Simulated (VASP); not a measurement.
# SbPd (P6_3/mmc) in VASP: further runs

SbPd is run at these levels: r2SCAN; tasks: single point.

Everything below comes from runs of VASP 6.6.1. Logs are shortened: lines on timing, memory, paths and dates and some standing lists are left out, and cuts for length are marked.

**1. The cell of the first run**

It takes space group P6_3/mmc (No. 194, hexagonal). Conventional cell: a = 4.026 Å, b = 4.026 Å, c = 5.522 Å, α = 90.00°, β = 90.00°, γ = 120.00°. Sb (site symmetry -6m2) has 6 Pd at 2.70 Å and 6 Sb at 3.61 Å within 3.7 Å. Within 3.6 Å of Pd (site symmetry -3m) lie 6 Sb at 2.70 Å and 2 Pd at 2.76 Å.

**2. Single point, r2SCAN (19.38 Å³/atom)**

POSCAR

```
SbPd
1.0
    4.0258813536      0.0000000000      0.0000000000
   -2.0129406768      3.4865155248      0.0000000000
    0.0000000000      0.0000000000      5.5224711243
Sb Pd
2 2
Direct
    0.3333333333      0.6666666667      0.2500000000
    0.6666666667      0.3333333333      0.7500000000
    0.0000000000      0.0000000000      0.0000000000
    0.0000000000      0.0000000000      0.5000000000
```

INCAR.step1

```
SYSTEM = SbPd
  PREC = Accurate
  ENCUT = 520
  ISMEAR = 0
  SIGMA = 0.1
  LREAL = .False.
  LASPH = .True.
  NELM = 80
  NBANDS = 23
  GGA = PE
  ALGO = Normal
  EDIFF = 1E-4
  LWAVE = .True.
  LCHARG = .False.
```

INCAR.step2

```
SYSTEM = SbPd
  PREC = Accurate
  ENCUT = 520
  EDIFF = 1E-6
  ISMEAR = 0
  SIGMA = 0.1
  LREAL = .False.
  LASPH = .True.
  NELM = 80
  ALGO = Normal
  ISIF = 2
  LWAVE = .False.
  LCHARG = .False.
  METAGGA = R2SCAN
  LMIXTAU = .True.
  NBANDS = 23
  ISTART = 1
```

KPOINTS

```
regular mesh
0
Gamma
  12 12 8
  0 0 0
```

Potentials or basis: VASP PAW PBE potentials, release 64 (Sb, Pd).

Run with:

```bash
cat potpaw_PBE.64/Sb/POTCAR potpaw_PBE.64/Pd/POTCAR > POTCAR
cp INCAR.step1 INCAR
mpirun -np 1 vasp_std > vasp.out
cp INCAR.step2 INCAR
mpirun -np 1 vasp_std > vasp.out
```

OUTCAR:

```text
SYSTEM = SbPd
   PREC = Accurate
   ENCUT = 520
   EDIFF = 1E-6
   ISMEAR = 0
   LREAL = .False.
   LASPH = .True.
   NELM = 80
   ISIF = 2
   METAGGA = R2SCAN
   ISTART = 1

 ion  position               nearest neighbor table
   1  0.333  0.667  0.250-   3 2.70   4 2.70   3 2.70   4 2.70   3 2.70   4 2.70   2 3.61   2 3.61
                             2 3.61   2 3.61   2 3.61   2 3.61
   2  0.667  0.333  0.750-   3 2.70   4 2.70   3 2.70   4 2.70   3 2.70   4 2.70   1 3.61   1 3.61
                             1 3.61   1 3.61   1 3.61   1 3.61
   3  0.000  0.000  0.000-   1 2.70   2 2.70   1 2.70   2 2.70   2 2.70   1 2.70   4 2.76   4 2.76

   4  0.000  0.000  0.500-   1 2.70   2 2.70   1 2.70   2 2.70   2 2.70   1 2.70   3 2.76   3 2.76

  LATTYP: Found a hexagonal cell.
 ALAT       =     4.0258813536
 C/A-ratio  =     1.3717421452

  Lattice vectors:

 A1 = (   4.0258813536,   0.0000000000,   0.0000000000)
 A2 = (  -2.0129406768,   3.4865155248,   0.0000000000)
 A3 = (   0.0000000000,   0.0000000000,   5.5224711243)

Analysis of symmetry for initial positions (statically):
=====================================================================
 Subroutine PRICEL returns:
 Original cell was already a primitive cell.

 Routine SETGRP: Setting up the symmetry group for a
 hexagonal supercell.

 Subroutine GETGRP returns: Found 24 space group operations
 (whereof 12 operations were pure point group operations)
 out of a pool of 24 trial point group operations.

The static configuration has the point symmetry D_3d.
 The point group associated with its full space group is D_6h.

Analysis of symmetry for dynamics (positions and initial velocities):
=====================================================================
 Subroutine PRICEL returns:
 Original cell was already a primitive cell.

 Routine SETGRP: Setting up the symmetry group for a
 hexagonal supercell.

 Subroutine GETGRP returns: Found 24 space group operations
 (whereof 12 operations were pure point group operations)
 out of a pool of 24 trial point group operations.

The dynamic configuration has the point symmetry D_3d.
 The point group associated with its full space group is D_6h.

 Subroutine INISYM returns: Found 24 space group operations
 (whereof 12 operations are pure point group operations),
 and found     1 'primitive' translations

----------------------------------------------------------------------------------------

                                     Primitive cell

  volume of cell :      77.5150

  direct lattice vectors                    reciprocal lattice vectors
     4.025881354  0.000000000  0.000000000     0.248392814  0.143409658  0.000000000
    -2.012940677  3.486515525  0.000000000     0.000000000  0.286819317  0.000000000
     0.000000000  0.000000000  5.522471124     0.000000000  0.000000000  0.181078357

  length of vectors
     4.025881354  4.025881354  5.522471124     0.286819317  0.286819317  0.181078357

  position of ions in fractional coordinates (direct lattice)
     0.333333333  0.666666667  0.250000000
     0.666666667  0.333333333  0.750000000
     0.000000000  0.000000000  0.000000000
     0.000000000  0.000000000  0.500000000

  ion indices of the primitive-cell ions
   primitive index   ion index
                 1           1
                 2           2
                 3           3
                 4           4

----------------------------------------------------------------------------------------

 KPOINTS: regular mesh

Automatic generation of k-mesh.
 Grid dimensions read from file:
 generate k-points for:   12   12    8

 Generating k-lattice:

  Cartesian coordinates                     Fractional coordinates (reciprocal lattice)
     0.020699401  0.011950805  0.000000000     0.083333333  0.000000000  0.000000000
     0.000000000  0.023901610  0.000000000     0.000000000  0.083333333  0.000000000
     0.000000000  0.000000000  0.022634795     0.000000000  0.000000000  0.125000000

  Length of vectors
     0.023901610  0.023901610  0.022634795

  Shift w.r.t. Gamma in fractional coordinates (k-lattice)
     0.000000000  0.000000000  0.000000000

 Subroutine IBZKPT returns following result:
 ===========================================

 Found     95 irreducible k-points:

 Following reciprocal coordinates:
            Coordinates               Weight
  0.000000  0.000000  0.000000      1.000000
  0.083333  0.000000  0.000000      6.000000
  0.166667  0.000000  0.000000      6.000000
  0.250000 -0.000000  0.000000      6.000000
  0.333333  0.000000  0.000000      6.000000
  0.416667  0.000000  0.000000      6.000000
[... 16 lines left out ...]
  0.250000 -0.000000  0.125000     12.000000
  0.333333  0.000000  0.125000     12.000000
 [... further k-points ...]
   k-points           NKPTS =     95   k-points in BZ     NKDIM =     95   number of bands    NBANDS=     23
   number of dos      NEDOS =    301   number of ions     NIONS =      4
   total plane-waves  NPLWV =  37800
   dimension x,y,z NGX =    30 NGY =   30 NGZ =   42
   dimension x,y,z NGXF=    60 NGYF=   60 NGZF=   84
   ions per type =               2   2
   NGX,Y,Z   is equivalent  to a cutoff of  12.39, 12.39, 12.64 a.u.
   NGXF,Y,Z  is equivalent  to a cutoff of  24.78, 24.78, 25.29 a.u.
 SYSTEM =  SbPd
   PREC   = accura    normal or accurate (medium, high low for compatibility)
   ISTART =      1    job   : 0-new  1-cont  2-samecut
   ICHARG =      0    charge: 1-file 2-atom 10-const
   ISPIN  =      1    spin polarized calculation?
   LNONCOLLINEAR =      F non collinear calculations
   LSORBIT =      F    spin-orbit coupling
   LASPH  =      T    aspherical Exc in radial PAW
   ENCUT  =  520.0 eV  38.22 Ry    6.18 a.u.   7.49  7.49 10.27*2*pi/ulx,y,z
   NELM   =     80;   NELMIN=  2; NELMDL=  0     # of ELM steps
   EDIFF  = 0.1E-05   stopping-criterion for ELM
   LREAL  =      F    real-space projection
   EDIFFG = 0.1E-04   stopping-criterion for IOM
   NSW    =      0    number of steps for IOM
   IBRION =     -1    ionic relax: 0-MD 1-quasi-New 2-CG
   NFREE  =      0    steps in history (QN), initial steepest desc. (CG)
   ISIF   =      2    stress and relaxation
   ISYM   =      2    0-nonsym 1-usesym 2-fastsym
   POTIM  = 0.5000    time-step for ionic-motion
[... 16 lines left out ...]
   METAGGA = R2SCAN    functional components
   LHFCALC =     F    Hartree Fock is set to
   AEXX    =    0.0000 exact exchange contribution
   IVDW    =     0    specifies the selected vdW correction
   LEPSILON=     F    determine dielectric tensor
   LRPA    =     F    only Hartree local field effects (RPA)
 non-spin polarized calculation
 Gauss-broadening in eV      SIGMA  =   0.10
  energy-cutoff  :      520.00
  volume of cell :       77.52
 maximum number of plane-waves:      2120
 NGX is ok and might be reduce to    30
   NGX = 15   NGY = 15   NGZ = 21

 number of electron      30.0000006 magnetization

 Free energy of the ion-electron system (eV)
  ---------------------------------------------------
  ext. energy  EPLUGINS =         0.00000000
  ---------------------------------------------------
  free energy    TOTEN  =       -98.94122345 eV

  energy without entropy =      -98.93438739  energy(sigma->0) =      -98.93780542

 E-fermi :  10.2159     XC(G=0): -12.2855

 val. band max:       10.2020697156   @ k =   0.4167   0.0833   0.1250
 cond. band min:      10.2178462021   @ k =   0.3333   0.0000   0.3750
 fundamental gap:      0.0157764865
 Fermi energy:        10.2159046027

 k-point     1 :       0.0000    0.0000    0.0000
  band No.  band energies     occupation
      1      -2.8297      2.00000
      2       0.9811      2.00000
      3       3.3523      2.00000
      4       4.3219      2.00000
      5       4.3219      2.00000
      6       4.8637      2.00000
[... 15 lines left out ...]
     22      16.7481      0.00000
     23      19.3266      0.00000

 k-point     2 :       0.0833    0.0000    0.0000
  band No.  band energies     occupation
      1      -2.7416      2.00000
      2       0.9106      2.00000
      3       3.4564      2.00000
      4       4.3484      2.00000
      5       4.4455      2.00000
      6       4.8557      2.00000
[... 15 lines left out ...]
     22      17.2918      0.00000
     23      18.4890      0.00000

 k-point     3 :       0.1667    0.0000    0.0000
  band No.  band energies     occupation
      1      -2.4821      2.00000
      2       0.7314      2.00000
      3       3.7606      2.00000
      4       4.4127      2.00000
      5       4.7562      2.00000
      6       4.8204      2.00000
[... 15 lines left out ...]
     22      17.6988      0.00000
     23      17.9318      0.00000

 k-point     4 :       0.2500   -0.0000    0.0000
  band No.  band energies     occupation
      1      -2.0671      2.00000
      2       0.5023      2.00000
      3       4.2299      2.00000
      4       4.4726      2.00000
      5       4.6113      2.00000
      6       5.0308      2.00000
[... 15 lines left out ...]
     22      17.1314      0.00000
     23      18.0082      0.00000

 k-point     5 :       0.3333    0.0000    0.0000
  band No.  band energies     occupation
      1      -1.5313      2.00000
      2       0.2564      2.00000
      3       4.0732      2.00000
      4       4.4895      2.00000
      5       4.7360      2.00000
      6       5.0083      2.00000
[... 15 lines left out ...]
     22      16.7056      0.00000
     23      19.3306      0.00000

 k-point     6 :       0.4167    0.0000    0.0000
  band No.  band energies     occupation
      1      -0.9430      2.00000
      2      -0.0245      2.00000
      3       3.4667      2.00000
      4       4.4748      2.00000
      5       4.9797      2.00000
      6       4.9873      2.00000
[... 15 lines left out ...]
     22      16.8567      0.00000
     23      20.6606      0.00000

 k-point     7 :       0.5000   -0.0000    0.0000
  band No.  band energies     occupation
      1      -0.4176      2.00000
      2      -0.4071      2.00000
      3       3.2010      2.00000
      4       4.4646      2.00000
      5       4.9817      2.00000
      6       5.0087      2.00000
[... 353 lines left out ...]
     22      16.9747      0.00000
     23      18.9301      0.00000

 k-point    21 :       0.0833    0.0000    0.1250
  band No.  band energies     occupation
      1      -2.6622      2.00000
      2       0.5626      2.00000
      3       3.7703      2.00000
      4       4.4081      2.00000
      5       4.5802      2.00000
      6       4.9369      2.00000
[... 15 lines left out ...]
     22      17.4833      0.00000
     23      18.0144      0.00000

 k-point    22 :       0.1667    0.0000    0.1250
  band No.  band energies     occupation
      1      -2.4056      2.00000
      2       0.4857      2.00000
      3       3.8449      2.00000
      4       4.4706      2.00000
      5       4.8980      2.00000
      6       4.9973      2.00000
[... 15 lines left out ...]
     22      17.5763      0.00000
     23      18.1755      0.00000

 k-point    23 :       0.2500   -0.0000    0.1250
  band No.  band energies     occupation
      1      -1.9963      2.00000
      2       0.3587      2.00000
      3       4.0969      2.00000
      4       4.5284      2.00000
      5       4.6962      2.00000
      6       5.1544      2.00000
[... 15 lines left out ...]
     22      17.8787      0.00000
     23      18.1929      0.00000

 k-point    24 :       0.3333    0.0000    0.1250
  band No.  band energies     occupation
      1      -1.4702      2.00000
      2       0.1889      2.00000
      3       4.0682      2.00000
      4       4.5347      2.00000
      5       4.5441      2.00000
      6       5.0768      2.00000
[... 15 lines left out ...]
     22      17.6828      0.00000
     23      19.3604      0.00000

 [... further k-points ...]

------------------------ aborting loop because EDIFF is reached ----------------------------------------

  FORCE on cell =-STRESS in cart. coord.  units (eV):
  Direction    XX          YY          ZZ          XY          YZ          ZX
  --------------------------------------------------------------------------------------
  -------------------------------------------------------------------------------------
  Total        4.0465625      4.0465625      4.0591990      0.0000000      0.0000000     -0.0000000
  in kB       83.6393806     83.6393806     83.9005680      0.0000000      0.0000000     -0.0000000
  external PRESSURE =      83.7264431 kB  Pullay stress =       0.0000000 kB

 VOLUME and BASIS-vectors are now :
 -----------------------------------------------------------------------------
  energy-cutoff  :      520.00
  volume of cell :       77.52
      direct lattice vectors                 reciprocal lattice vectors
     4.025881354  0.000000000  0.000000000     0.248392814  0.143409658  0.000000000
    -2.012940677  3.486515525  0.000000000     0.000000000  0.286819317  0.000000000
     0.000000000  0.000000000  5.522471124     0.000000000  0.000000000  0.181078357

 POSITION                                       TOTAL-FORCE (eV/Angst)
 -----------------------------------------------------------------------------------
     -0.00000      2.32434      1.38062         0.000000      0.000000      0.000000
      2.01294      1.16217      4.14185        -0.000000      0.000000      0.000000
      0.00000      0.00000      0.00000        -0.000000      0.000000      0.000000
      0.00000      0.00000      2.76124        -0.000000      0.000000      0.000000
 -----------------------------------------------------------------------------------
    total drift:                                0.000000     -0.000000      0.000000

  FREE ENERGIE OF THE ION-ELECTRON SYSTEM (eV)
  ---------------------------------------------------
  free  energy   TOTEN  =       -98.9412234516 eV

  energy  without entropy=      -98.9343873858  energy(sigma->0) =      -98.93780542
```

It took 4.2 min on 1 thread of Intel Xeon 6975P-C (Granite Rapids), shared host; peak memory 0.31 GiB.

What came out:

```
Free energy            : -98.9412 eV
Pressure               : 8.4 GPa
Band gap on the k mesh : zero (bands 15 and 16 overlap by 4.51 eV)
```

Caveat: the cell stands under pressure; the PAW data sets were made with another functional, which shifts forces and pressure a little; spin-orbit coupling is left out, which moves the levels of the heavy elements.

**3. Single point, r2SCAN (20.00 Å³/atom)**

This run uses another cell than the first one, of 20.00 Å³/atom.

POSCAR

```
SbPd
1.0
    4.0682621665      0.0000000000      0.0000000000
   -2.0341310832      3.5232183854      0.0000000000
    0.0000000000      0.0000000000      5.5806066715
Sb Pd
2 2
Direct
    0.3333333333      0.6666666667      0.2500000000
    0.6666666667      0.3333333333      0.7500000000
    0.0000000000      0.0000000000      0.0000000000
    0.0000000000      0.0000000000      0.5000000000
```

INCAR.step1

```
SYSTEM = SbPd
PREC = Accurate
ENCUT = 520
ISMEAR = 0
SIGMA = 0.1
LREAL = .False.
LASPH = .True.
NELM = 100
NBANDS = 23
GGA = PE
ALGO = Normal
EDIFF = 1E-4
LWAVE = .True.
LCHARG = .False.
```

INCAR.step2

```
SYSTEM = SbPd
PREC = Accurate
ENCUT = 520
EDIFF = 1E-6
ISMEAR = 0
SIGMA = 0.1
LREAL = .False.
LASPH = .True.
NELM = 100
ALGO = Normal
ISIF = 2
LWAVE = .False.
LCHARG = .True.
METAGGA = R2SCAN
LMIXTAU = .True.
LELF = .True.
LVHAR = .True.
NBANDS = 23
ISTART = 1
```

KPOINTS

```
Automatic mesh
0
Gamma
  12 12 8
  0 0 0
```

Potentials or basis: VASP PAW PBE potentials, release 64 (Sb, Pd).

Run with:

```bash
cat potpaw_PBE.64/Sb/POTCAR potpaw_PBE.64/Pd/POTCAR > POTCAR
cp INCAR.step1 INCAR
mpirun -np 1 vasp_std > vasp.out
cp INCAR.step2 INCAR
mpirun -np 1 vasp_std > vasp.out
```

Wall time 4 min (1 thread of Intel Xeon 6975P-C (Granite Rapids), shared host); peak memory 0.31 GiB.

The run converged. Its results:

* Free energy: -99.0345 eV
* Pressure: 3.8 GPa
* Band gap on the k mesh: zero (bands 15 and 16 overlap by 4.33 eV)

Levels at points of the mesh, in eV from the Fermi level:
| k point | band 12 | band 13 | band 14 | band 15 | band 16 | band 17 | band 18 | band 19 |
| --- | --- | --- | --- | --- | --- | --- | --- | --- |
| (0.00, 0.00, 0.00) | -2.58 | -0.23 | 0.51 | 0.51 | 2.74 | 3.27 | 3.27 | 3.48 |
| (0.50, 0.00, 0.00) | -2.74 | -2.57 | -2.54 | -2.53 | -0.67 | 1.58 | 4.17 | 4.67 |
| (0.00, 0.00, 0.50) | -3.60 | -0.50 | -0.50 | 2.36 | 2.36 | 2.36 | 2.36 | 5.76 |
| (0.50, 0.00, 0.50) | -3.30 | -2.95 | -2.95 | 0.41 | 0.41 | 1.98 | 1.98 | 4.81 |

Caveat: the cell stands under pressure; the PAW data sets were made with another functional, which shifts forces and pressure a little; spin-orbit coupling is left out, which moves the levels of the heavy elements.

**4. Single point, r2SCAN (22.68 Å³/atom)**

This run uses another cell than the first one, of 22.68 Å³/atom.

POSCAR

```
SbPd
1.0
    4.2386789560      0.0000000000      0.0000000000
   -2.1193394780      3.6708036543      0.0000000000
    0.0000000000      0.0000000000      5.8298741712
Sb Pd
2 2
Direct
    0.3333333333      0.6666666667      0.2500000000
    0.6666666667      0.3333333333      0.7500000000
    0.0000000000      0.0000000000      0.0000000000
    0.0000000000      0.0000000000      0.5000000000
```

INCAR.step1

```
  ALGO = Normal
  EDIFF = 1E-4
  ENCUT = 520
  GGA = PE
  ISMEAR = 0
  LASPH = T
  LCHARG = F
  LREAL = F
  LWAVE = T
  NBANDS = 23
  NELM = 80
  PREC = Accurate
  SIGMA = 0.1
```

INCAR.step2

```
  ALGO = Normal
  EDIFF = 1E-6
  ENCUT = 520
  ISIF = 2
  ISMEAR = 0
  ISTART = 1
  LASPH = T
  LCHARG = F
  LMIXTAU = T
  LREAL = F
  LWAVE = F
  METAGGA = R2SCAN
  NBANDS = 23
  NELM = 80
  PREC = Accurate
  SIGMA = 0.1
```

KPOINTS

```
k-points
0
Gamma
  12 12 8
```

Run with:

```bash
cat potpaw_PBE.64/Sb/POTCAR potpaw_PBE.64/Pd/POTCAR > POTCAR
cp INCAR.step1 INCAR
mpirun -np 1 vasp_std > vasp.out
cp INCAR.step2 INCAR
mpirun -np 1 vasp_std > vasp.out
```

Wall time 4.8 min (1 thread of Intel Xeon 8481C, shared host); peak memory 0.35 GiB.

Results (log left out):

- Free energy: -98.8189 eV
- Pressure: -8.6 GPa
- Band gap on the k mesh: zero (bands 15 and 16 overlap by 3.69 eV)

Stress tensor (GPa, compression positive):
```
-8.67  0.00  0.00
 0.00 -8.67  0.00
 0.00  0.00 -8.55
```

Levels at points of the mesh, in eV from the Fermi level:
```tsv
k point	band 11	band 12	band 13	band 14	band 15	band 16	band 17	band 18	band 19	band 20
(0.00, 0.00, 0.00)	-2.12	-2.12	-0.20	0.54	0.54	2.41	2.88	2.88	3.59	4.98
(0.50, 0.00, 0.00)	-2.55	-2.25	-2.12	-2.07	-2.04	-0.84	1.44	3.61	4.59	5.14
(0.00, 0.00, 0.50)	-2.92	-2.92	-0.58	-0.58	2.09	2.09	2.09	2.09	5.55	5.55
(0.50, 0.00, 0.50)	-2.69	-2.69	-2.42	-2.42	0.51	0.51	1.64	1.64	4.53	4.53
```

Caveat: the cell stands under tension; the PAW data sets were made with another functional, which shifts forces and pressure a little; spin-orbit coupling is left out, which moves the levels of the heavy elements.

**5. Overview**

| cell | gap on the mesh (eV) | pressure (GPa) |
| --- | --- | --- |
| a = 4.026, b = 4.026, c = 5.522 Å, angles 90.0, 90.0, 120.0°, 4 atoms | none | 8.4 |
| a = 4.068, b = 4.068, c = 5.581 Å, angles 90.0, 90.0, 120.0°, 4 atoms | none | 3.8 |
| a = 4.239, b = 4.239, c = 5.830 Å, angles 90.0, 90.0, 120.0°, 4 atoms | none | -8.6 |

Alike in all rows: task single point; level r2SCAN; potentials or basis VASP PAW PBE potentials, release 64 (Sb, Pd); no spin polarisation; k mesh 12 × 12 × 8; cutoff (eV) 520; smearing gaussian 0.1 eV.

Caveats: the PAW data sets were made with another functional, which shifts forces and pressure a little; spin-orbit coupling is left out, which moves the levels of the heavy elements; the cell stands under pressure (at least some runs); the cell stands under tension (at least some runs).

Total energies depend on the potentials used, so only differences within one code and one set of settings carry meaning.
